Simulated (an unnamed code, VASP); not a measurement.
## Li15Ta16O48 (Li vacancy hop in LiTaO3): VASP beside the unnamed code

One calculation is typed for both programs; each brings its own data sets. How far apart do they land? The unnamed-code run is a path of several images between two structures; VASP solves one of them, and the two are compared there.

Main program and level: unnamed code; plane waves, with VASP 6.6.1 beside it; PBE.

## 1. The starting structure

The cell holds 79 atoms: 15 Li, 16 Ta and 48 O. Its edges and angles: a = 10.948 Å, b = 10.948 Å, c = 10.948 Å, α = 56.2°, β = 56.2°, γ = 56.2°. It derives from LiTaO3 (LiTaO3 (R3c)). Nearest the centre at fractional (0.610, 0.610, 0.610): O52 at 2.11 Å, O63 at 2.11 Å, O68 at 2.11 Å, O67 at 2.38 Å, O54 at 2.38 Å, O71 at 2.38 Å, Ta16 at 3.01 Å, Ta27 at 3.01 Å. The cell carries charge −1.

## 2. The unnamed code: path of images, PBE

The unnamed code runs on its default PAW (the set named soft_2) files.

A single point takes one fixed geometry, so differences don't come from the geometry; what else differs is listed under the comparison.

input.yaml reads:

```yaml
crystal:
  lattice:
    - [5.15399998, 2.97566324, 9.18866661]
    - [-5.15399998, 2.97566324, 9.18866661]
    - [0.0, -5.95132659, 9.18866658]
  atoms:
    - { symbol: Li, position: [0.35868848, 0.35881201, 0.358454171] }
    - { symbol: Li, position: [0.10834971, 0.108494119, 0.108148954] }
    - { symbol: Ta, position: [0.500547594, 0.50071979, 0.50040348] }
    - { symbol: Ta, position: [0.249884788, 0.250083101, 0.24972228] }
    - { symbol: O, position: [0.138456832, 0.315895743, 0.442623266] }
    - { symbol: O, position: [0.315703188, 0.442990524, 0.138301231] }
    - { symbol: O, position: [0.442784591, 0.138703784, 0.315547952] }
    - { symbol: O, position: [0.192293428, 0.06681941, 0.387175905] }
    - { symbol: O, position: [0.387353675, 0.192454799, 0.066485671] }
    - { symbol: O, position: [0.066617321, 0.387499129, 0.192137347] }
    - { symbol: Li, position: [0.355234478, 0.357602854, 0.859509659] }
    - { symbol: Li, position: [0.106540312, 0.108215628, 0.610528931] }
    - { symbol: Ta, position: [0.499139077, 0.501084728, 0.998012807] }
    - { symbol: Ta, position: [0.250059772, 0.249686211, 0.749137896] }
    - { symbol: O, position: [0.138040879, 0.317244152, 0.942287528] }
    - { symbol: O, position: [0.316479396, 0.442175751, 0.636562292] }
    - { symbol: O, position: [0.442817435, 0.136481844, 0.816461652] }
    - { symbol: O, position: [0.192938671, 0.066412125, 0.887322443] }
    - { symbol: O, position: [0.387685754, 0.19307689, 0.565740497] }
    - { symbol: O, position: [0.066384383, 0.388616259, 0.692723856] }
    - { symbol: Li, position: [0.357401449, 0.859859142, 0.355057247] }
    - { symbol: Li, position: [0.107934434, 0.61092656, 0.106384915] }
    - { symbol: Ta, position: [0.500895263, 0.998341694, 0.498970936] }
    - { symbol: Ta, position: [0.24954573, 0.749430196, 0.249935965] }
    - { symbol: O, position: [0.13631728, 0.816751155, 0.442697701] }
    - { symbol: O, position: [0.317056848, 0.942614463, 0.137923152] }
    - { symbol: O, position: [0.442050551, 0.636905647, 0.316294879] }
    - { symbol: O, position: [0.192916603, 0.566047805, 0.387500782] }
    - { symbol: O, position: [0.388483263, 0.693057064, 0.066236134] }
    - { symbol: O, position: [0.066286468, 0.887650247, 0.192771618] }
    - { symbol: Li, position: [0.356800969, 0.857796034, 0.859281211] }
    - { symbol: Li, position: [0.110129076, 0.607339246, 0.608024877] }
    - { symbol: Ta, position: [0.501822778, 0.999345477, 0.998848381] }
    - { symbol: Ta, position: [0.255842667, 0.747576099, 0.745216481] }
    - { symbol: O, position: [0.136015964, 0.817130612, 0.941691181] }
    - { symbol: O, position: [0.316315266, 0.943040392, 0.635947019] }
    - { symbol: O, position: [0.433629811, 0.64108965, 0.823359258] }
    - { symbol: O, position: [0.193210499, 0.566767818, 0.885416621] }
    - { symbol: O, position: [0.382221844, 0.695746104, 0.561265491] }
    - { symbol: O, position: [0.066597319, 0.888597362, 0.692312208] }
    - { symbol: Li, position: [0.859713702, 0.355314136, 0.357219775] }
    - { symbol: Li, position: [0.610717828, 0.106685012, 0.107877608] }
    - { symbol: Ta, position: [0.998144289, 0.499302718, 0.500756704] }
    - { symbol: Ta, position: [0.749304494, 0.250196792, 0.249413405] }
    - { symbol: O, position: [0.63671816, 0.316618749, 0.441881244] }
    - { symbol: O, position: [0.816593999, 0.443002058, 0.136131576] }
    - { symbol: O, position: [0.942471909, 0.13824926, 0.316925015] }
    - { symbol: O, position: [0.692912067, 0.066515647, 0.388308953] }
    - { symbol: O, position: [0.887508863, 0.19307295, 0.06613437] }
    - { symbol: O, position: [0.565926209, 0.387778635, 0.192761107] }
    - { symbol: Li, position: [0.859486573, 0.356918355, 0.857558513] }
    - { symbol: Li, position: [0.608096322, 0.110308344, 0.607131514] }
    - { symbol: Ta, position: [0.998959726, 0.502015418, 0.99903225] }
    - { symbol: Ta, position: [0.745355991, 0.255944147, 0.747334558] }
    - { symbol: O, position: [0.636113028, 0.316498826, 0.942710987] }
    - { symbol: O, position: [0.823528506, 0.433742912, 0.640774105] }
    - { symbol: O, position: [0.941857501, 0.136141747, 0.816850882] }
    - { symbol: O, position: [0.692472279, 0.066714146, 0.888311577] }
    - { symbol: O, position: [0.885597721, 0.193328599, 0.566502076] }
    - { symbol: O, position: [0.561451521, 0.382380916, 0.695398055] }
    - { symbol: Li, position: [0.857725253, 0.859711003, 0.356562426] }
    - { symbol: Li, position: [0.607228483, 0.608360852, 0.109889432] }
    - { symbol: Ta, position: [0.999202899, 0.999141394, 0.501707941] }
    - { symbol: Ta, position: [0.747451014, 0.745501885, 0.255643009] }
    - { symbol: O, position: [0.640838622, 0.823725188, 0.433417361] }
    - { symbol: O, position: [0.817003787, 0.941976878, 0.135844187] }
    - { symbol: O, position: [0.942852312, 0.63629603, 0.316168314] }
    - { symbol: O, position: [0.695607732, 0.561561306, 0.382017335] }
    - { symbol: O, position: [0.888496417, 0.692636891, 0.066378993] }
    - { symbol: O, position: [0.566626665, 0.885734989, 0.193014967] }
    - { symbol: Li, position: [0.861121758, 0.861218872, 0.860841698] }
    - { symbol: Ta, position: [0.99881109, 0.998941485, 0.998663608] }
    - { symbol: Ta, position: [0.749221826, 0.749394381, 0.749042647] }
    - { symbol: O, position: [0.637671379, 0.815474978, 0.942418164] }
    - { symbol: O, position: [0.815316422, 0.942749457, 0.637534982] }
    - { symbol: O, position: [0.94260356, 0.637874357, 0.815129764] }
    - { symbol: O, position: [0.69302415, 0.56557296, 0.887310889] }
    - { symbol: O, position: [0.887465154, 0.69319159, 0.565240474] }
    - { symbol: O, position: [0.56541167, 0.887612079, 0.692842039] }
total_charge: -1
basis:
  ecutwfc: 420
  xc_grid: 2
hamiltonian:
  xc: pbe
kpoints:
  mp_grid: { grid: [1, 1, 1], shift: [0.25, 0.25, 0.25] }
scf:
  occupations: { method: fermi_dirac, width: 0.01 }
  max_iter: 120
output:
  forces: true
neb:
  images: 3
  f_tol: 0.04
  climbing: true
  initial_path: idpp
  max_iterations: 45
  order_check: false
  final_atoms:
    - { symbol: Li, position: [0.358261611, 0.357168348, 0.359870806] }
    - { symbol: Li, position: [0.107289827, 0.104970141, 0.109823393] }
    - { symbol: Ta, position: [0.495264778, 0.497014957, 0.505698338] }
    - { symbol: Ta, position: [0.25099396, 0.248812621, 0.24780312] }
    - { symbol: O, position: [0.137695233, 0.315540077, 0.442666164] }
    - { symbol: O, position: [0.31545699, 0.44261293, 0.137096533] }
    - { symbol: O, position: [0.442956889, 0.137935907, 0.316059777] }
    - { symbol: O, position: [0.19280104, 0.065391914, 0.388121019] }
    - { symbol: O, position: [0.390910344, 0.183394292, 0.073104076] }
    - { symbol: O, position: [0.066355844, 0.385908083, 0.192544218] }
    - { symbol: Li, position: [0.609446543, 0.607113989, 0.606397884] }
    - { symbol: Li, position: [0.108591983, 0.108372301, 0.608483292] }
    - { symbol: Ta, position: [0.499221035, 0.498914108, 0.999026355] }
    - { symbol: Ta, position: [0.250481294, 0.250083086, 0.750249217] }
    - { symbol: O, position: [0.132270472, 0.31101154, 0.945270794] }
    - { symbol: O, position: [0.311408618, 0.445154448, 0.631908684] }
    - { symbol: O, position: [0.445562516, 0.131771327, 0.811148701] }
    - { symbol: O, position: [0.192104217, 0.0659892, 0.886437366] }
    - { symbol: O, position: [0.386722238, 0.191739185, 0.566119949] }
    - { symbol: O, position: [0.066343218, 0.386317018, 0.691906492] }
    - { symbol: Li, position: [0.360779201, 0.857141845, 0.356341332] }
    - { symbol: Li, position: [0.106609182, 0.608993151, 0.107366494] }
    - { symbol: Ta, position: [0.499256826, 0.99916047, 0.499797978] }
    - { symbol: Ta, position: [0.251723374, 0.748668646, 0.248939967] }
    - { symbol: O, position: [0.1373909, 0.816264577, 0.442082935] }
    - { symbol: O, position: [0.316571791, 0.942894614, 0.135351047] }
    - { symbol: O, position: [0.442428507, 0.638107789, 0.316429992] }
    - { symbol: O, position: [0.192800574, 0.566265048, 0.386078566] }
    - { symbol: O, position: [0.387610052, 0.692258361, 0.065049926] }
    - { symbol: O, position: [0.067002932, 0.887747468, 0.19228156] }
    - { symbol: Li, position: [0.357463556, 0.859795242, 0.858027671] }
    - { symbol: Li, position: [0.105260282, 0.609561306, 0.607202] }
    - { symbol: Ta, position: [0.497341284, 1.005585132, 0.995069444] }
    - { symbol: Ta, position: [0.249250274, 0.747685734, 0.7507079] }
    - { symbol: O, position: [0.13830806, 0.815924198, 0.942731265] }
    - { symbol: O, position: [0.315895878, 0.942565967, 0.637443527] }
    - { symbol: O, position: [0.442999591, 0.636984047, 0.815217776] }
    - { symbol: O, position: [0.183875579, 0.572963564, 0.890555781] }
    - { symbol: O, position: [0.386276111, 0.692445328, 0.566066605] }
    - { symbol: O, position: [0.065808916, 0.888015324, 0.692537313] }
    - { symbol: Li, position: [0.856500022, 0.360371075, 0.357361018] }
    - { symbol: Li, position: [0.607493148, 0.106262022, 0.109144148] }
    - { symbol: Ta, position: [1.000043325, 0.498867718, 0.499313592] }
    - { symbol: Ta, position: [0.749136818, 0.251434943, 0.248769367] }
    - { symbol: O, position: [0.635661908, 0.316254964, 0.442960564] }
    - { symbol: O, position: [0.816782049, 0.442001091, 0.138194589] }
    - { symbol: O, position: [0.942286642, 0.136962575, 0.316482442] }
    - { symbol: O, position: [0.692489483, 0.066680214, 0.387863575] }
    - { symbol: O, position: [0.886359618, 0.192422931, 0.066404688] }
    - { symbol: O, position: [0.565251306, 0.387297775, 0.192386856] }
    - { symbol: Li, position: [0.860013155, 0.357817184, 0.857364735] }
    - { symbol: Li, position: [0.609961385, 0.10698274, 0.605010033] }
    - { symbol: Ta, position: [1.006044789, 0.494911978, 0.997074742] }
    - { symbol: Ta, position: [0.747935546, 0.250610633, 0.749039963] }
    - { symbol: O, position: [0.637336818, 0.315088513, 0.9427829] }
    - { symbol: O, position: [0.816328697, 0.44253664, 0.638066576] }
    - { symbol: O, position: [0.942842876, 0.137300649, 0.815730325] }
    - { symbol: O, position: [0.692826222, 0.065901359, 0.886061414] }
    - { symbol: O, position: [0.888373042, 0.192345796, 0.565628473] }
    - { symbol: O, position: [0.573248802, 0.390465275, 0.683634741] }
    - { symbol: Li, position: [0.858195815, 0.857914008, 0.358090195] }
    - { symbol: Li, position: [0.611384818, 0.611066151, 0.111101169] }
    - { symbol: Ta, position: [0.999926115, 0.999551978, 0.499752089] }
    - { symbol: Ta, position: [0.748795228, 0.748414698, 0.248568482] }
    - { symbol: O, position: [0.637490683, 0.8158848, 0.442694908] }
    - { symbol: O, position: [0.816244291, 0.942556696, 0.137215039] }
    - { symbol: O, position: [0.942915991, 0.637051257, 0.316066995] }
    - { symbol: O, position: [0.691784899, 0.566624221, 0.385869869] }
    - { symbol: O, position: [0.886067559, 0.691404035, 0.066776033] }
    - { symbol: O, position: [0.566981155, 0.885654453, 0.191602212] }
    - { symbol: Li, position: [0.85760566, 0.856099465, 0.860578399] }
    - { symbol: Ta, position: [0.999512345, 0.999662229, 0.999029048] }
    - { symbol: Ta, position: [0.749006501, 0.748780834, 0.751553817] }
    - { symbol: O, position: [0.638492714, 0.81630788, 0.942207573] }
    - { symbol: O, position: [0.816656577, 0.941907203, 0.637169481] }
    - { symbol: O, position: [0.943240348, 0.63525351, 0.81637265] }
    - { symbol: O, position: [0.692601825, 0.564901787, 0.887407883] }
    - { symbol: O, position: [0.888104707, 0.692113346, 0.566822115] }
    - { symbol: O, position: [0.566624508, 0.885945733, 0.692572763] }
```

Run with:

```bash
dft run input.yaml --threads 4 --pin off --max-ram 7536MiB --backend cpu --events-out ev --progress --plain --runs-dir out
```

Numbers of over 12 decimals in the logs are rounded to 6 here.

Log:

```text
Warning: neb: disabling space-group detection — the band's intermediate images generally break the endpoint symmetry, so the full k-mesh is solved, and no spatial operation symmetrises the density, except that a semilocal band can use its path's symmetry ahead of convergence
Engine: dft, aarch64-unknown-linux-gnu
Pseudopotentials: kind: paw
Pseudopotential: Li, paw, valence charge 3, recommended cutoff 420 eV (normal), Li.paw
Pseudopotential: Ta, paw, valence charge 13, recommended cutoff 420 eV (normal), Ta.paw
Pseudopotential: O, paw, valence charge 6, recommended cutoff 420 eV (normal), O.paw
Functional definition: PBE
  parameter kappa = 0.804
  parameter beta = 0.066725
  exchange = pbe_x(kappa = kappa, mu = beta*pi^2/3)
  correlation = pbe_c(beta = beta)
parallel-image band execution: 3 concurrent image workers
NEB image 0
Crystal: 79 atoms, lattice volume = 845.536 Å³
Basis set: ecut = 420 eV, 16489 PW (Γ), exchange–correlation on 150×150×150 points (8 copies of the dense FFT grid, shifted against one another)
Bands: 350, of which v1, the nominal top of the filled ones, is band 271 counted from 1 (270 counted from 0)
Symmetry: 1 space group operations
k-points: 1
Non-local potential: Li, projectors of the file, l = 0: 3, l = 1: 2, l = 2: 1
Non-local potential: Ta, projectors of the file, l = 0: 3, l = 1: 2, l = 2: 2, l = 3: 1
Non-local potential: O, projectors of the file, l = 0: 2, l = 1: 2, l = 2: 1
PAW form: soft (Blöchl's): semilocal exchange-correlation on the pseudo side does not see the compensation charge
PAW one-centre angular grid: Li, 110 points (default); XC on 64 Gauss nodes
PAW one-centre angular grid: Ta, 590 points (default); XC on 64 Gauss nodes
PAW one-centre angular grid: O, 110 points (default); XC on 64 Gauss nodes
Initial density: superposition of atomic densities (neutral atoms scaled as one to the charged cell's electrons: chi_scale 0, normalization atom), corrected by the library's trained network
Initial wavefunctions: pseudopotential atomic-orbital guess
Functional: x = pbe(κ = 0.804, μ = 0.219515), c = pbe(β = 0.066725)
SCF iter   1: F=—  HF=-189308.522230 eV  |F-HF|=—  |Δ(HF+E_count)|=         —  Δρ=3.10e-3  dr2=5.00e-2  ethr=1.77e-3  ⟨swp⟩=6.0  Hψ=1336  notcnv=0  defer=54
preconditioner: auto → Resta (q_TF=auto, 2.533 Å⁻¹)  ε∞=5.0  [insulator: Δε(μ)=4.006 eV  Ē_g=12.442 eV  σ=0.010 eV  W_gap=1.00  n_scr=234 (ndim 8)  ℏωp=25.0 eV  f_vac=0.023  D(μ)=0.00/eV (n_scr^D=0)  ε∞_Penn≈5.0]
SCF iter   2: F=—  HF=-189308.516665 eV  |F-HF|=—  |Δ(HF+E_count)|=   5.57e-3  Δρ=1.21e-3  dr2=9.73e-3  ethr=9.23e-6  ⟨swp⟩=2.0  Hψ=680  notcnv=0  defer=73
SCF iter   3: F=—  HF=-189308.519455 eV  |F-HF|=—  |Δ(HF+E_count)|=   2.79e-3  Δρ=5.92e-4  dr2=2.15e-3  ethr=1.80e-6  ⟨swp⟩=2.0  Hψ=427  notcnv=0  defer=73
SCF iter   4: F=—  HF=-189308.519930 eV  |F-HF|=—  |Δ(HF+E_count)|=   4.74e-4  Δρ=1.16e-4  dr2=9.59e-5  ethr=3.97e-7  ⟨swp⟩=2.0  Hψ=469  notcnv=0  defer=73
SCF iter   5: F=—  HF=-189308.520141 eV  |F-HF|=—  |Δ(HF+E_count)|=   2.11e-4  Δρ=6.16e-5  dr2=3.27e-5  ethr=1.77e-8  ⟨swp⟩=2.0  Hψ=469  notcnv=0  defer=73
SCF iter   6: F=—  HF=-189308.520138 eV  |F-HF|=—  |Δ(HF+E_count)|=   2.95e-6  Δρ=1.80e-5  dr2=3.40e-6  ethr=6.04e-9  ⟨swp⟩=2.0  Hψ=452  notcnv=0  defer=73
SCF iter   7: F=—  HF=-189308.520140 eV  |F-HF|=—  |Δ(HF+E_count)|=   1.97e-6  Δρ=5.27e-6  dr2=3.49e-7  ethr=6.28e-10  ⟨swp⟩=2.0  Hψ=445  notcnv=0  defer=73
SCF iter   8: F=-189308.520140 eV  HF=-189308.520140 eV  |F-HF|=1.62e-8  |Δ(HF+E_count)|=   3.45e-7  Δρ=3.27e-6  dr2=8.48e-8  ethr=1.85e-11  ⟨swp⟩=4.0  Hψ=1029  notcnv=0
SCF 1 converged in 8 iterations: F = -189308.520140 eV  dr2 = 8.48e-8
[...]
NSCF: frozen V_eff on 1 k-points
NEB image 4
[...]
this run last wrote the band of iteration 10 to <dir>
--- NEB band (5 images, 10 band iterations, 243 SCF iterations) ---
  forward barrier  = 1.292692 eV
  backward barrier = 1.292482 eV
  lagrangian_above_aufbau_ev (what the smearing adds, to first order; not taken off the barriers): saddle image -0.000000 eV, end points -0.000000 and -0.000000 eV
  climbing image's point = of an order that was not read
  energies are F+E_penalty+E_count in eV, relative to image 0
  image     s (Å)  Δ vs image 0  max|band force component| (eV/Å)
      0    0.0000      0.000000                                 —
      1    1.2907      0.392104                          1.557e-2
  *   2    2.5816      1.292692                          1.571e-2
      3    3.4935      0.624619                          9.504e-3
      4    4.4054      0.000210                                 —
  climbing-image geometry (image 2):
  cell:  # Å, volume = 845.5357 Å³
    - [5.15399998, 2.97566324, 9.18866661]
    - [-5.15399998, 2.97566324, 9.18866661]
    - [0.0, -5.95132659, 9.18866658]
  atoms:
    - { symbol: Li, position: [0.354114, 0.354983, 0.363432] }
    - { symbol: Li, position: [0.112053, 0.107562, 0.104276] }
    - { symbol: Ta, position: [0.497504, 0.496140, 0.501525] }
    - { symbol: Ta, position: [0.251893, 0.248551, 0.247836] }
    - { symbol: O, position: [0.139368, 0.315890, 0.441109] }
    - { symbol: O, position: [0.314352, 0.442651, 0.140174] }
    - { symbol: O, position: [0.443492, 0.138902, 0.315188] }
    - { symbol: O, position: [0.195417, 0.063310, 0.386848] }
    - { symbol: O, position: [0.393634, 0.184857, 0.070924] }
    - { symbol: O, position: [0.067704, 0.384183, 0.192081] }
    - { symbol: Li, position: [0.491171, 0.503280, 0.760685] }
    - { symbol: Li, position: [0.111222, 0.113758, 0.602441] }
    - { symbol: Ta, position: [0.496520, 0.502582, 1.006952] }
    - { symbol: Ta, position: [0.250884, 0.249422, 0.749595] }
    - { symbol: O, position: [0.133606, 0.313554, 0.942736] }
    - { symbol: O, position: [0.313370, 0.443561, 0.628827] }
    - { symbol: O, position: [0.445147, 0.130308, 0.812534] }
    - { symbol: O, position: [0.191537, 0.065889, 0.887830] }
    - { symbol: O, position: [0.387522, 0.190773, 0.566139] }
    - { symbol: O, position: [0.066852, 0.386746, 0.690581] }
    - { symbol: Li, position: [0.361443, 0.856258, 0.356945] }
    - { symbol: Li, position: [0.105284, 0.609208, 0.107859] }
    - { symbol: Ta, position: [0.501763, 0.997759, 0.498203] }
    - { symbol: Ta, position: [0.248224, 0.749665, 0.252302] }
    - { symbol: O, position: [0.140066, 0.813640, 0.444384] }
    - { symbol: O, position: [0.315903, 0.944436, 0.136030] }
[...]
- { symbol: Li, position: [0.358788, 0.858718, 0.860662] }
    - { symbol: Li, position: [0.106046, 0.605881, 0.608431] }
    - { symbol: Ta, position: [0.496963, 1.005527, 0.996114] }
    - { symbol: Ta, position: [0.238972, 0.760388, 0.752643] }
[...]
- { symbol: Li, position: [0.859033, 0.361351, 0.352979] }
    - { symbol: Li, position: [0.605436, 0.105788, 0.108210] }
    - { symbol: Ta, position: [0.996243, 0.498608, 0.500763] }
    - { symbol: Ta, position: [0.750321, 0.251443, 0.247765] }
[...]
- { symbol: Li, position: [0.860837, 0.361722, 0.852075] }
    - { symbol: Li, position: [0.607876, 0.108787, 0.604685] }
    - { symbol: Ta, position: [1.007677, 0.497466, 0.995260] }
    - { symbol: Ta, position: [0.759574, 0.240298, 0.745537] }
[...]
- { symbol: Li, position: [0.854897, 0.856129, 0.359141] }
    - { symbol: Li, position: [0.614049, 0.616009, 0.112258] }
    - { symbol: Ta, position: [0.999722, 1.000390, 0.496091] }
    - { symbol: Ta, position: [0.745888, 0.744364, 0.254402] }
[...]
- { symbol: Li, position: [0.854655, 0.852493, 0.865302] }
    - { symbol: Ta, position: [0.994948, 1.001390, 1.003965] }
    - { symbol: Ta, position: [0.748813, 0.748726, 0.750773] }
[...]
- { symbol: O, position: [0.816691, 0.943610, 0.632211] }
    - { symbol: O, position: [0.943485, 0.637480, 0.815052] }
    - { symbol: O, position: [0.693504, 0.564600, 0.888213] }
    - { symbol: O, position: [0.888132, 0.690923, 0.566711] }
    - { symbol: O, position: [0.566604, 0.885929, 0.691673] }
```

Elapsed: 18 min, on 4 threads of Arm Neoverse V1, shared host; peak memory 4.8 GiB.

(Continued in part 2 of 2.)

[Lines on the potential files, build, host, timing and source positions are cut from VASP's logs without a mark.]

[Logs are printed without paths, hosts, clocks, repeated set-up lines and the standing remarks that a program may print on its own settings, such as how far it seeks lower states.]

[Hosts, paths, dates, database ids (printed as entryN), source tags and the programs' standing remarks are cut or masked in the printed files.]

[VASP runs that did not converge can be left out without a line of their own.]
